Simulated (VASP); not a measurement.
# GdRh (Pm-3m) in VASP: single point with r2SCAN

Aim: the single point of GdRh with r2SCAN.

Program: VASP 6.6.1. These are calculated values, not measurements. Logs are shortened: lines on timing, memory, paths and dates and some standing lists are left out, and cuts for length are marked.

## (1) The cell of the first run

It takes space group Pm-3m (No. 221, cubic). The conventional cell has a = 2.991 Å, b = 2.991 Å, c = 2.991 Å, α = 90.00°, β = 90.00°, γ = 90.00°. Around Gd (site symmetry m-3m) lie 8 Rh at 2.59 Å. Rh (site symmetry m-3m) is surrounded by 8 Gd at 2.59 Å.

## (2) Single point, r2SCAN, collinear spin, typed start (volume scaled by 0.66, PAW files)

POSCAR

```
GdRh
1.0
    2.9907128719      0.0000000000      0.0000000000
    0.0000000000      2.9907128719      0.0000000000
    0.0000000000      0.0000000000      2.9907128719
Gd Rh
1 1
Direct
    0.0000000000      0.0000000000      0.0000000000
    0.5000000000      0.5000000000      0.5000000000
```

INCAR.step1

```
ALGO = Normal ; EDIFF = 1E-4
ENCUT = 520 ; GGA = PE
ISMEAR = -1 ; ISPIN = 2
LASPH = True ; LCHARG = False
LMAXMIX = 6 ; LREAL = False
LWAVE = True ; MAGMOM = 7 0
NBANDS = 28 ; NELM = 150
PREC = Accurate ; SIGMA = 0.03
```

INCAR.step2

```
ALGO = Normal ; EDIFF = 1E-6
ENCUT = 520 ; ISIF = 2
ISMEAR = -1 ; ISPIN = 2
ISTART = 1 ; LASPH = True
LCHARG = False ; LMAXMIX = 6
LMIXTAU = True ; LORBIT = 11
LREAL = False ; LWAVE = False
MAGMOM = 7 0 ; METAGGA = R2SCAN
NBANDS = 28 ; NELM = 150
PREC = Accurate ; SIGMA = 0.03
```

KPOINTS

```
k-points
0
Gamma
  8 8 8
```

Potentials or basis: VASP PAW PBE potentials, release 64 (Gd, Rh_pv).

Command:

```bash
> cat potpaw_PBE.64/Gd/POTCAR potpaw_PBE.64/Rh_pv/POTCAR > POTCAR
> cp INCAR.step1 INCAR
> mpirun -np 1 vasp_std > vasp.out
> cp INCAR.step2 INCAR
> mpirun -np 1 vasp_std > vasp.out
```

OUTCAR:

```text
EDIFF = 1E-6
   ENCUT = 520
   ISIF = 2
   ISMEAR = -1
   ISPIN = 2
   ISTART = 1
   LASPH = True
   LORBIT = 11
   LREAL = False
   METAGGA = R2SCAN
   NELM = 150
   PREC = Accurate

 ion  position               nearest neighbor table
   1  0.000  0.000  0.000-   2 2.59   2 2.59   2 2.59   2 2.59   2 2.59   2 2.59   2 2.59   2 2.59

   2  0.500  0.500  0.500-   1 2.59   1 2.59   1 2.59   1 2.59   1 2.59   1 2.59   1 2.59   1 2.59

  LATTYP: Found a simple cubic cell.
 ALAT       =     2.9907128719

  Lattice vectors:

 A1 = (   2.9907128719,   0.0000000000,   0.0000000000)
 A2 = (   0.0000000000,   2.9907128719,   0.0000000000)
 A3 = (   0.0000000000,   0.0000000000,   2.9907128719)

Analysis of symmetry for initial positions (statically):
=====================================================================
 Subroutine PRICEL returns:
 Original cell was already a primitive cell.

 Routine SETGRP: Setting up the symmetry group for a
 simple cubic supercell.

 Subroutine GETGRP returns: Found 48 space group operations
 (whereof 48 operations were pure point group operations)
 out of a pool of 48 trial point group operations.

The static configuration has the point symmetry O_h .

Analysis of symmetry for dynamics (positions and initial velocities):
=====================================================================
 Subroutine PRICEL returns:
 Original cell was already a primitive cell.

 Routine SETGRP: Setting up the symmetry group for a
 simple cubic supercell.

 Subroutine GETGRP returns: Found 48 space group operations
 (whereof 48 operations were pure point group operations)
 out of a pool of 48 trial point group operations.

The dynamic configuration has the point symmetry O_h .

Analysis of structural, dynamic, and magnetic symmetry:
=====================================================================
 Subroutine PRICEL returns:
 Original cell was already a primitive cell.

 Routine SETGRP: Setting up the symmetry group for a
 simple cubic supercell.

 Subroutine GETGRP returns: Found 48 space group operations
 (whereof 48 operations were pure point group operations)
 out of a pool of 48 trial point group operations.

The overall configuration has the point symmetry O_h .

 Subroutine INISYM returns: Found 48 space group operations
 (whereof 48 operations are pure point group operations),
 and found     1 'primitive' translations

----------------------------------------------------------------------------------------

                                     Primitive cell

  volume of cell :      26.7500

  direct lattice vectors                    reciprocal lattice vectors
     2.990712872  0.000000000  0.000000000     0.334368441  0.000000000  0.000000000
     0.000000000  2.990712872  0.000000000     0.000000000  0.334368441  0.000000000
     0.000000000  0.000000000  2.990712872     0.000000000  0.000000000  0.334368441

  length of vectors
     2.990712872  2.990712872  2.990712872     0.334368441  0.334368441  0.334368441

  position of ions in fractional coordinates (direct lattice)
     0.000000000  0.000000000  0.000000000
     0.500000000  0.500000000  0.500000000

  ion indices of the primitive-cell ions
   primitive index   ion index
                 1           1
                 2           2

----------------------------------------------------------------------------------------

 KPOINTS: k-points

Automatic generation of k-mesh.
 Grid dimensions read from file:
 generate k-points for:    8    8    8

 Generating k-lattice:

  Cartesian coordinates                     Fractional coordinates (reciprocal lattice)
     0.041796055  0.000000000  0.000000000     0.125000000  0.000000000  0.000000000
     0.000000000  0.041796055  0.000000000     0.000000000  0.125000000  0.000000000
     0.000000000  0.000000000  0.041796055     0.000000000  0.000000000  0.125000000

  Length of vectors
     0.041796055  0.041796055  0.041796055

  Shift w.r.t. Gamma in fractional coordinates (k-lattice)
     0.000000000  0.000000000  0.000000000

 Subroutine IBZKPT returns following result:
 ===========================================

 Found     35 irreducible k-points:

 Following reciprocal coordinates:
            Coordinates               Weight
  0.000000  0.000000  0.000000      1.000000
  0.125000  0.000000  0.000000      6.000000
  0.250000  0.000000  0.000000      6.000000
  0.375000  0.000000  0.000000      6.000000
  0.500000  0.000000  0.000000      3.000000
  0.125000  0.125000  0.000000     12.000000
[... 16 lines left out ...]
  0.375000  0.375000  0.125000     24.000000
  0.500000  0.375000  0.125000     24.000000
 [... further k-points ...]
   k-points           NKPTS =     35   k-points in BZ     NKDIM =     35   number of bands    NBANDS=     28
   number of dos      NEDOS =    301   number of ions     NIONS =      2
   total plane-waves  NPLWV =  13824
   dimension x,y,z NGX =    24 NGY =   24 NGZ =   24
   dimension x,y,z NGXF=    48 NGYF=   48 NGZF=   48
   ions per type =               1   1
   NGX,Y,Z   is equivalent  to a cutoff of  13.34, 13.34, 13.34 a.u.
   NGXF,Y,Z  is equivalent  to a cutoff of  26.68, 26.68, 26.68 a.u.
 SYSTEM =  unknown system
   PREC   = accura    normal or accurate (medium, high low for compatibility)
   ISTART =      1    job   : 0-new  1-cont  2-samecut
   ICHARG =      0    charge: 1-file 2-atom 10-const
   ISPIN  =      2    spin polarized calculation?
   LNONCOLLINEAR =      F non collinear calculations
   LSORBIT =      F    spin-orbit coupling
   LASPH  =      T    aspherical Exc in radial PAW
   ENCUT  =  520.0 eV  38.22 Ry    6.18 a.u.   5.56  5.56  5.56*2*pi/ulx,y,z
   NELM   =    150;   NELMIN=  2; NELMDL=  0     # of ELM steps
   EDIFF  = 0.1E-05   stopping-criterion for ELM
   LREAL  =      F    real-space projection
   EDIFFG = 0.1E-04   stopping-criterion for IOM
   NSW    =      0    number of steps for IOM
   IBRION =     -1    ionic relax: 0-MD 1-quasi-New 2-CG
   NFREE  =      0    steps in history (QN), initial steepest desc. (CG)
   ISIF   =      2    stress and relaxation
   ISYM   =      2    0-nonsym 1-usesym 2-fastsym
   POTIM  = 0.5000    time-step for ionic-motion
   TEBEG  =    0.0;   TEEND  =   0.0 temperature during run
   PSTRESS=    0.0 pullay stress
   NELECT =      33.0000    total number of electrons
   NUPDOWN=      -1.0000    fix difference up-down
   EMIN   =  10.00;   EMAX   =-10.00  energy-range for DOS
   EFERMI =   0.00;   METHOD = LEGACY
   ISMEAR =    -1;   SIGMA  =   0.03  broadening in eV -4-tet -1-fermi 0-gaus
   EFERMI_NEDOS =   21; number of points for ismear=-14 and -15
   IALGO  =     38    algorithm
   IMIX   =      4    mixing-type and parameters
     AMIX     =   0.40;   BMIX     =  1.00
     AMIX_MAG =   1.60;   BMIX_MAG =  1.00
  volume/ion in A,a.u.               =      13.38        90.26
  Fermi-wavevector in a.u.,A,eV,Ry     =   1.755785  3.317953 41.943799  3.082782
  Thomas-Fermi vector in A             =   2.825463
   LORBIT       =     11    0 simple, 1 ext, 2 COOP (PROOUT), +10 PAW based schemes
   METAGGA = R2SCAN    functional components
   LHFCALC =     F    Hartree Fock is set to
   AEXX    =    0.0000 exact exchange contribution
   IVDW    =     0    specifies the selected vdW correction
   LEPSILON=     F    determine dielectric tensor
   LRPA    =     F    only Hartree local field effects (RPA)
 spin polarized calculation
  energy-cutoff  :      520.00
  volume of cell :       26.75
 maximum number of plane-waves:       739
 NGX is ok and might be reduce to    24
   NGX = 11   NGY = 11   NGZ = 11

 number of electron      32.9999988 magnetization       6.9386535

 Free energy of the ion-electron system (eV)
  ---------------------------------------------------
  ext. energy  EPLUGINS =         0.00000000
  ---------------------------------------------------
  free energy    TOTEN  =       -63.20474564 eV

  energy without entropy =      -63.19985089  energy(sigma->0) =      -63.20229826

 E-fermi :  11.5758     XC(G=0): -15.6616

 val. band max:       11.5453774106   @ k =   0.5000   0.2500   0.1250
 cond. band min:      11.5828288826   @ k =   0.5000   0.2500   0.2500
 fundamental gap:      0.0374514720
 Fermi energy:        11.5758332555

 spin component 1

 k-point     1 :       0.0000    0.0000    0.0000
  band No.  band energies     occupation
      1     -37.0011      1.00000
      2     -37.0011      1.00000
      3     -37.0011      1.00000
      4     -35.1195      1.00000
      5     -11.1584      1.00000
      6     -11.1584      1.00000
[... 20 lines left out ...]
     27      24.1483      0.00000
     28      24.1483      0.00000
[... 683 lines left out ...]
 k-point    24 :       0.5000    0.3750    0.1250
  band No.  band energies     occupation
      1     -37.1919      1.00000
      2     -37.1338      1.00000
      3     -36.9905      1.00000
      4     -34.6676      1.00000
      5     -12.8912      1.00000
      6     -12.5899      1.00000
[... 20 lines left out ...]
     27      26.7488      0.00000
     28      26.8441      0.00000

 [... further k-points ...]

 spin component 2

 k-point     1 :       0.0000    0.0000    0.0000
  band No.  band energies     occupation
      1     -37.1615      1.00000
      2     -37.1615      1.00000
      3     -37.1615      1.00000
      4     -31.5391      1.00000
      5      -8.6096      1.00000
      6      -8.6096      1.00000
[... 20 lines left out ...]
     27      25.3690      0.00000
     28      25.3690      0.00000
[... 683 lines left out ...]
 k-point    24 :       0.5000    0.3750    0.1250
  band No.  band energies     occupation
      1     -37.3320      1.00000
      2     -37.2928      1.00000
      3     -37.1520      1.00000
      4     -31.0033      1.00000
      5     -10.6353      1.00000
      6     -10.2831      1.00000
[... 20 lines left out ...]
     27      28.0169      0.00000
     28      28.2849      0.00000

 [... further k-points ...]
[... 5 lines left out ...]
  --------------------------------------------------------------------------------------
  -------------------------------------------------------------------------------------
  Total       19.1734777     19.1734777     19.1734777      0.0000000      0.0000000     -0.0000000
  in kB     1148.3844802   1148.3844802   1148.3844802      0.0000000      0.0000000     -0.0000000
  external PRESSURE =    1148.3844802 kB  Pullay stress =       0.0000000 kB

 VOLUME and BASIS-vectors are now :
 -----------------------------------------------------------------------------
  energy-cutoff  :      520.00
  volume of cell :       26.75
      direct lattice vectors                 reciprocal lattice vectors
     2.990712872  0.000000000  0.000000000     0.334368441  0.000000000  0.000000000
     0.000000000  2.990712872  0.000000000     0.000000000  0.334368441  0.000000000
     0.000000000  0.000000000  2.990712872     0.000000000  0.000000000  0.334368441

 POSITION                                       TOTAL-FORCE (eV/Angst)
 -----------------------------------------------------------------------------------
      0.00000      0.00000      0.00000         0.000000      0.000000      0.000000
      1.49536      1.49536      1.49536         0.000000      0.000000      0.000000
 -----------------------------------------------------------------------------------
    total drift:                                0.000000      0.000000     -0.000000

  FREE ENERGIE OF THE ION-ELECTRON SYSTEM (eV)
  ---------------------------------------------------
  free  energy   TOTEN  =       -63.2047456383 eV

  energy  without entropy=      -63.1998508854  energy(sigma->0) =      -63.20229826

 total charge

# of ion       s       p       d       f       tot
--------------------------------------------------
    1        2.124   5.671   1.036   7.060  15.891
    2        0.594   6.259   7.676   0.000  14.529
--------------------------------------------------
tot          2.718  11.930   8.712   7.060  30.420

 magnetization (x)

# of ion       s       p       d       f       tot
--------------------------------------------------
    1        0.015  -0.099   0.129   6.735   6.780
    2       -0.035   0.023  -0.151   0.000  -0.163
--------------------------------------------------
tot         -0.020  -0.076  -0.022   6.735   6.617
```

Wall time 2 min (1 thread of AMD EPYC 9R45 (Zen 5), shared host); peak memory 0.17 GiB.

What came out:

```yaml
Free_energy: -63.2047 eV
Pressure: 114.8 GPa
Band_gap_on_the_k_mesh: none (metal or under the smearing width)
Net_moment: 6.94 μB per cell
Site_moments: Gd +6.78; Rh -0.16 μB
Valence_electrons_inside_the_program's_atomic_spheres: Gd 15.89; Rh 14.53
```

Caveat: the cell as given lies far from equilibrium; so large a pressure means that the cell lies far from this level's equilibrium, or that cutoff or potentials fall short; the potentials were made for another functional, which shifts forces and pressure; spin-orbit coupling is left out, which moves the levels of the heavy elements; without U or exact exchange the f levels are misplaced, which can shift volumes.
